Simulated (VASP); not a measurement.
# LuPd (R3m) in VASP: notebook

LuPd is run at these levels: PBEsol; tasks: electric field gradients.

All numbers are computed with VASP 6.6.1; they aren't measurements. Logs are shortened: lines on timing, memory, paths and dates and some standing lists are left out, and cuts for length are marked.

### 1 The cell of the first run

It takes space group R3m (No. 160, trigonal). Conventional cell: a = 4.822 Å, b = 4.822 Å, c = 5.906 Å, α = 90.00°, β = 90.00°, γ = 120.00°. Within 3.7 Å of Lu (site symmetry 3m) lie 8 Pd at 2.78 to 3.13 Å and 6 Lu at 3.41 Å. Within 3.7 Å of Pd (site symmetry 3m) lie 8 Lu at 2.78 to 3.13 Å and 6 Pd at 3.41 Å.

### 2 Electric field gradients, PBEsol (shortest bond scaled by 0.94)

INCAR

```
SYSTEM = LuPd
PREC = Accurate
ENCUT = 520
EDIFF = 1E-8
ISMEAR = -1
SIGMA = 0.05
LREAL = .FALSE.
LASPH = .TRUE.
NELM = 100
ALGO = Normal
ISIF = 2
LWAVE = .FALSE.
LCHARG = .FALSE.
GGA = PS
LEFG = .TRUE.
NBANDS = 24
```

KPOINTS

```
regular mesh
0
G
  9 9 9
  0 0 0
```

POSCAR

```
LuPd
1.0
    3.4096272200      0.0000000000      0.0000000000
    0.0000000000      3.4096272200      0.0000000000
    0.0000000000      0.0000000000      3.4096272200
Lu Pd
1 1
Direct
   -0.0150000000     -0.0150000000     -0.0150000000
    0.5150000000      0.5150000000      0.5150000000
```

Potentials or basis: VASP PAW PBE potentials, release 64 (Lu, Pd).

On the command line:

```
$ cat potpaw_PBE.64/Lu/POTCAR potpaw_PBE.64/Pd/POTCAR > POTCAR
$ mpirun -np 1 vasp_std > vasp.out
```

OUTCAR:

```text
SYSTEM = LuPd
   PREC = Accurate
   ENCUT = 520
   EDIFF = 1E-8
   ISMEAR = -1
   LREAL = .FALSE.
   LASPH = .TRUE.
   NELM = 100
   ISIF = 2
   GGA = PS

 ion  position               nearest neighbor table
   1  0.985  0.985  0.985-   2 2.78   2 2.90   2 2.90   2 2.90   2 3.02   2 3.02   2 3.02   2 3.13

   2  0.515  0.515  0.515-   1 2.78   1 2.90   1 2.90   1 2.90   1 3.02   1 3.02   1 3.02   1 3.13

  LATTYP: Found a simple cubic cell.
 ALAT       =     3.4096272200

  Lattice vectors:

 A1 = (   3.4096272200,   0.0000000000,   0.0000000000)
 A2 = (   0.0000000000,   3.4096272200,   0.0000000000)
 A3 = (   0.0000000000,   0.0000000000,   3.4096272200)

Analysis of symmetry for initial positions (statically):
=====================================================================
 Subroutine PRICEL returns:
 Original cell was already a primitive cell.

 Routine SETGRP: Setting up the symmetry group for a
 simple cubic supercell.

 Subroutine GETGRP returns: Found  6 space group operations
 (whereof  6 operations were pure point group operations)
 out of a pool of 48 trial point group operations.

The static configuration has the point symmetry C_3v.

Analysis of symmetry for dynamics (positions and initial velocities):
=====================================================================
 Subroutine PRICEL returns:
 Original cell was already a primitive cell.

 Routine SETGRP: Setting up the symmetry group for a
 simple cubic supercell.

 Subroutine GETGRP returns: Found  6 space group operations
 (whereof  6 operations were pure point group operations)
 out of a pool of 48 trial point group operations.

The dynamic configuration has the point symmetry C_3v.

 Subroutine INISYM returns: Found  6 space group operations
 (whereof  6 operations are pure point group operations),
 and found     1 'primitive' translations

----------------------------------------------------------------------------------------

                                     Primitive cell

  volume of cell :      39.6388

  direct lattice vectors                    reciprocal lattice vectors
     3.409627220  0.000000000  0.000000000     0.293287194  0.000000000  0.000000000
     0.000000000  3.409627220  0.000000000     0.000000000  0.293287194  0.000000000
     0.000000000  0.000000000  3.409627220     0.000000000  0.000000000  0.293287194

  length of vectors
     3.409627220  3.409627220  3.409627220     0.293287194  0.293287194  0.293287194

  position of ions in fractional coordinates (direct lattice)
     0.985000000  0.985000000  0.985000000
     0.515000000  0.515000000  0.515000000

  ion indices of the primitive-cell ions
   primitive index   ion index
                 1           1
                 2           2

----------------------------------------------------------------------------------------

 KPOINTS: regular mesh

Automatic generation of k-mesh.
 Grid dimensions read from file:
 generate k-points for:    9    9    9

 Generating k-lattice:

  Cartesian coordinates                     Fractional coordinates (reciprocal lattice)
     0.032587466  0.000000000  0.000000000     0.111111111  0.000000000  0.000000000
     0.000000000  0.032587466  0.000000000     0.000000000  0.111111111  0.000000000
     0.000000000  0.000000000  0.032587466     0.000000000  0.000000000  0.111111111

  Length of vectors
     0.032587466  0.032587466  0.032587466

  Shift w.r.t. Gamma in fractional coordinates (k-lattice)
     0.000000000  0.000000000  0.000000000

 Subroutine IBZKPT returns following result:
 ===========================================

 Found     85 irreducible k-points:

 Following reciprocal coordinates:
            Coordinates               Weight
  0.000000  0.000000  0.000000      1.000000
  0.111111  0.000000  0.000000      6.000000
  0.222222  0.000000  0.000000      6.000000
  0.333333  0.000000  0.000000      6.000000
  0.444444  0.000000  0.000000      6.000000
  0.111111  0.111111  0.000000      6.000000
[... 16 lines left out ...]
 -0.333333  0.444444  0.000000     12.000000
  0.444444  0.444444  0.000000      6.000000
 [... further k-points ...]
   k-points           NKPTS =     85   k-points in BZ     NKDIM =     85   number of bands    NBANDS=     24
   number of dos      NEDOS =    301   number of ions     NIONS =      2
   total plane-waves  NPLWV =  21952
   dimension x,y,z NGX =    28 NGY =   28 NGZ =   28
   dimension x,y,z NGXF=    56 NGYF=   56 NGZF=   56
   ions per type =               1   1
   NGX,Y,Z   is equivalent  to a cutoff of  13.65, 13.65, 13.65 a.u.
   NGXF,Y,Z  is equivalent  to a cutoff of  27.30, 27.30, 27.30 a.u.
 SYSTEM =  LuPd
   PREC   = accura    normal or accurate (medium, high low for compatibility)
   ISTART =      0    job   : 0-new  1-cont  2-samecut
   ICHARG =      2    charge: 1-file 2-atom 10-const
   ISPIN  =      1    spin polarized calculation?
   LNONCOLLINEAR =      F non collinear calculations
   LSORBIT =      F    spin-orbit coupling
   LASPH  =      T    aspherical Exc in radial PAW
   ENCUT  =  520.0 eV  38.22 Ry    6.18 a.u.   6.34  6.34  6.34*2*pi/ulx,y,z
   NELM   =    100;   NELMIN=  2; NELMDL= -5     # of ELM steps
   EDIFF  = 0.1E-07   stopping-criterion for ELM
   LREAL  =      F    real-space projection
   EDIFFG = 0.1E-06   stopping-criterion for IOM
   NSW    =      0    number of steps for IOM
   IBRION =     -1    ionic relax: 0-MD 1-quasi-New 2-CG
   NFREE  =      0    steps in history (QN), initial steepest desc. (CG)
   ISIF   =      2    stress and relaxation
   ISYM   =      2    0-nonsym 1-usesym 2-fastsym
   POTIM  = 0.5000    time-step for ionic-motion
   TEBEG  =    0.0;   TEEND  =   0.0 temperature during run
   PSTRESS=    0.0 pullay stress
   NELECT =      35.0000    total number of electrons
   NUPDOWN=      -1.0000    fix difference up-down
   EMIN   =  10.00;   EMAX   =-10.00  energy-range for DOS
   EFERMI =   0.00;   METHOD = LEGACY
   ISMEAR =    -1;   SIGMA  =   0.05  broadening in eV -4-tet -1-fermi 0-gaus
   EFERMI_NEDOS =   21; number of points for ismear=-14 and -15
   IALGO  =     38    algorithm
   IMIX   =      4    mixing-type and parameters
     AMIX     =   0.40;   BMIX     =  1.00
     AMIX_MAG =   1.60;   BMIX_MAG =  1.00
  volume/ion in A,a.u.               =      19.82       133.75
  Fermi-wavevector in a.u.,A,eV,Ry     =   1.570570  2.967947 33.561354  2.466690
  Thomas-Fermi vector in A             =   2.672284
   LORBIT       =      0    0 simple, 1 ext, 2 COOP (PROOUT), +10 PAW based schemes
   GGA     = PS    functional components
   LHFCALC =     F    Hartree Fock is set to
   AEXX    =    0.0000 exact exchange contribution
   IVDW    =     0    specifies the selected vdW correction
   LEPSILON=     F    determine dielectric tensor
   LRPA    =     F    only Hartree local field effects (RPA)
 non-spin polarized calculation
  energy-cutoff  :      520.00
  volume of cell :       39.64
 maximum number of plane-waves:      1085
 NGX is ok and might be reduce to    28
   NGX = 13   NGY = 13   NGZ = 13

 number of electron      35.0000007 magnetization

 Free energy of the ion-electron system (eV)
  ---------------------------------------------------
  ext. energy  EPLUGINS =         0.00000000
  ---------------------------------------------------
  free energy    TOTEN  =       -12.68078846 eV

  energy without entropy =      -12.67566988  energy(sigma->0) =      -12.67822917

 E-fermi :   5.6636     XC(G=0): -12.2466

 val. band max:        5.5224638056   @ k =   0.4444   0.3333   0.0000
 cond. band min:       5.6728167112   @ k =  -0.4444   0.4444   0.2222
 fundamental gap:      0.1503529056
 Fermi energy:         5.6636114357

 k-point     1 :       0.0000    0.0000    0.0000
  band No.  band energies     occupation
      1     -50.4955      2.00000
      2     -21.0521      2.00000
      3     -21.0469      2.00000
      4     -21.0469      2.00000
      5      -1.4298      2.00000
      6       0.7855      2.00000
[... 16 lines left out ...]
     23      13.0537      0.00000
     24      13.0972      0.00000

 k-point     2 :       0.1111    0.0000    0.0000
  band No.  band energies     occupation
      1     -50.4941      2.00000
      2     -21.0885      2.00000
      3     -21.0477      2.00000
      4     -21.0443      2.00000
      5      -1.2008      2.00000
      6       0.7456      2.00000
[... 586 lines left out ...]
 k-point    24 :       0.4444    0.4444    0.0000
  band No.  band energies     occupation
      1     -50.4721      2.00000
      2     -21.3202      2.00000
      3     -21.3146      2.00000
      4     -20.9973      2.00000
      5       0.7267      2.00000
      6       0.7716      2.00000
[... 16 lines left out ...]
     23      12.5706      0.00000
     24      14.2030      0.00000

 [... further k-points ...]

------------------------ aborting loop because EDIFF is reached ----------------------------------------

  FORCE on cell =-STRESS in cart. coord.  units (eV):
  Direction    XX          YY          ZZ          XY          YZ          ZX
  --------------------------------------------------------------------------------------
  -------------------------------------------------------------------------------------
  Total       -0.1897294     -0.1897294     -0.1897294      0.1155506      0.1155506      0.1155506
  in kB       -7.6687488     -7.6687488     -7.6687488      4.6704859      4.6704859      4.6704859
  external PRESSURE =      -7.6687488 kB  Pullay stress =       0.0000000 kB

 VOLUME and BASIS-vectors are now :
 -----------------------------------------------------------------------------
  energy-cutoff  :      520.00
  volume of cell :       39.64
      direct lattice vectors                 reciprocal lattice vectors
     3.409627220  0.000000000  0.000000000     0.293287194  0.000000000  0.000000000
     0.000000000  3.409627220  0.000000000     0.000000000  0.293287194  0.000000000
     0.000000000  0.000000000  3.409627220     0.000000000  0.000000000  0.293287194

 POSITION                                       TOTAL-FORCE (eV/Angst)
 -----------------------------------------------------------------------------------
      3.35848      3.35848      3.35848         0.332301      0.332301      0.332301
      1.75596      1.75596      1.75596        -0.332301     -0.332301     -0.332301
 -----------------------------------------------------------------------------------
    total drift:                               -0.000121     -0.000121     -0.000114

  FREE ENERGIE OF THE ION-ELECTRON SYSTEM (eV)
  ---------------------------------------------------
  free  energy   TOTEN  =       -12.6807884594 eV

  energy  without entropy=      -12.6756698843  energy(sigma->0) =      -12.67822917

 Electric field gradients (V/A^2)
---------------------------------------------------------------------
 ion       V_xx      V_yy      V_zz      V_xy      V_xz      V_yz
---------------------------------------------------------------------
   1      -0.000    -0.000     0.000     1.060     1.060     1.060
   2      -0.000    -0.000     0.000     1.099     1.099     1.099
---------------------------------------------------------------------

 Electric field gradients after diagonalization (V/A^2)
 (convention: |V_zz| > |V_xx| > |V_yy|)
----------------------------------------------------------------------
 ion       V_xx      V_yy      V_zz     asymmetry (V_yy - V_xx)/ V_zz
----------------------------------------------------------------------
   1      -1.060    -1.060     2.120       0.000
   2      -1.099    -1.099     2.198       0.000
----------------------------------------------------------------------

           NMR quadrupolar parameters

 Cq : quadrupolar parameter    Cq=e*Q*V_zz/h
 eta: asymmetry parameters     (V_yy - V_xx)/ V_zz
 Q  : nuclear electric quadrupole moment in mb (millibarn)
----------------------------------------------------------------------
 ion       Cq(MHz)       eta       Q (mb)
----------------------------------------------------------------------
   1       0.005       0.000       1.000
   2       0.005       0.000       1.000
----------------------------------------------------------------------
```

It took 3 min on 1 thread of Intel Xeon 8259CL, shared host; peak memory 0.23 GiB.

Results:

```yaml
Free_energy: -12.6808 eV
Pressure: -0.8 GPa
Largest_force: 0.576 eV/Å
Band_gap_on_the_k_mesh: zero (an odd number of electrons rules out a gap without spin polarisation)
Largest_electric_field_gradient_by_atom: Lu +2.1; Pd +2.2 V/Å²
```

Forces on the atoms (eV/Å):
```
Lu   0.332  0.332  0.332
Pd  -0.332 -0.332 -0.332
```

Levels at points of the mesh, in eV from the Fermi level:
| k point | band 15 | band 16 | band 17 | band 18 | band 19 | band 20 |
| --- | --- | --- | --- | --- | --- | --- |
| (0.00, 0.00, 0.00) | -2.88 | -2.82 | -2.82 | 1.68 | 1.68 | 5.86 |

Electric field gradients, principal values (V/Å²):
```csv
atom,least,middle,greatest (by size)
1 Lu,-1.060,-1.060,2.120
2 Pd,-1.099,-1.099,2.198
```

Caveat: the cell differs from its parent crystal (shortest bond scaled by 0.94); without QUAD_EFG the Cq values of the log hold for a quadrupole moment of 1 mb, not for the nuclei; the PAW data sets were made with another functional, which shifts forces and pressure a little; spin-orbit coupling is left out, which moves the levels of the heavy elements.

[end of part 1 of 2]

The gap in the log of VASP goes by the Fermi energy; the results here count the filled bands.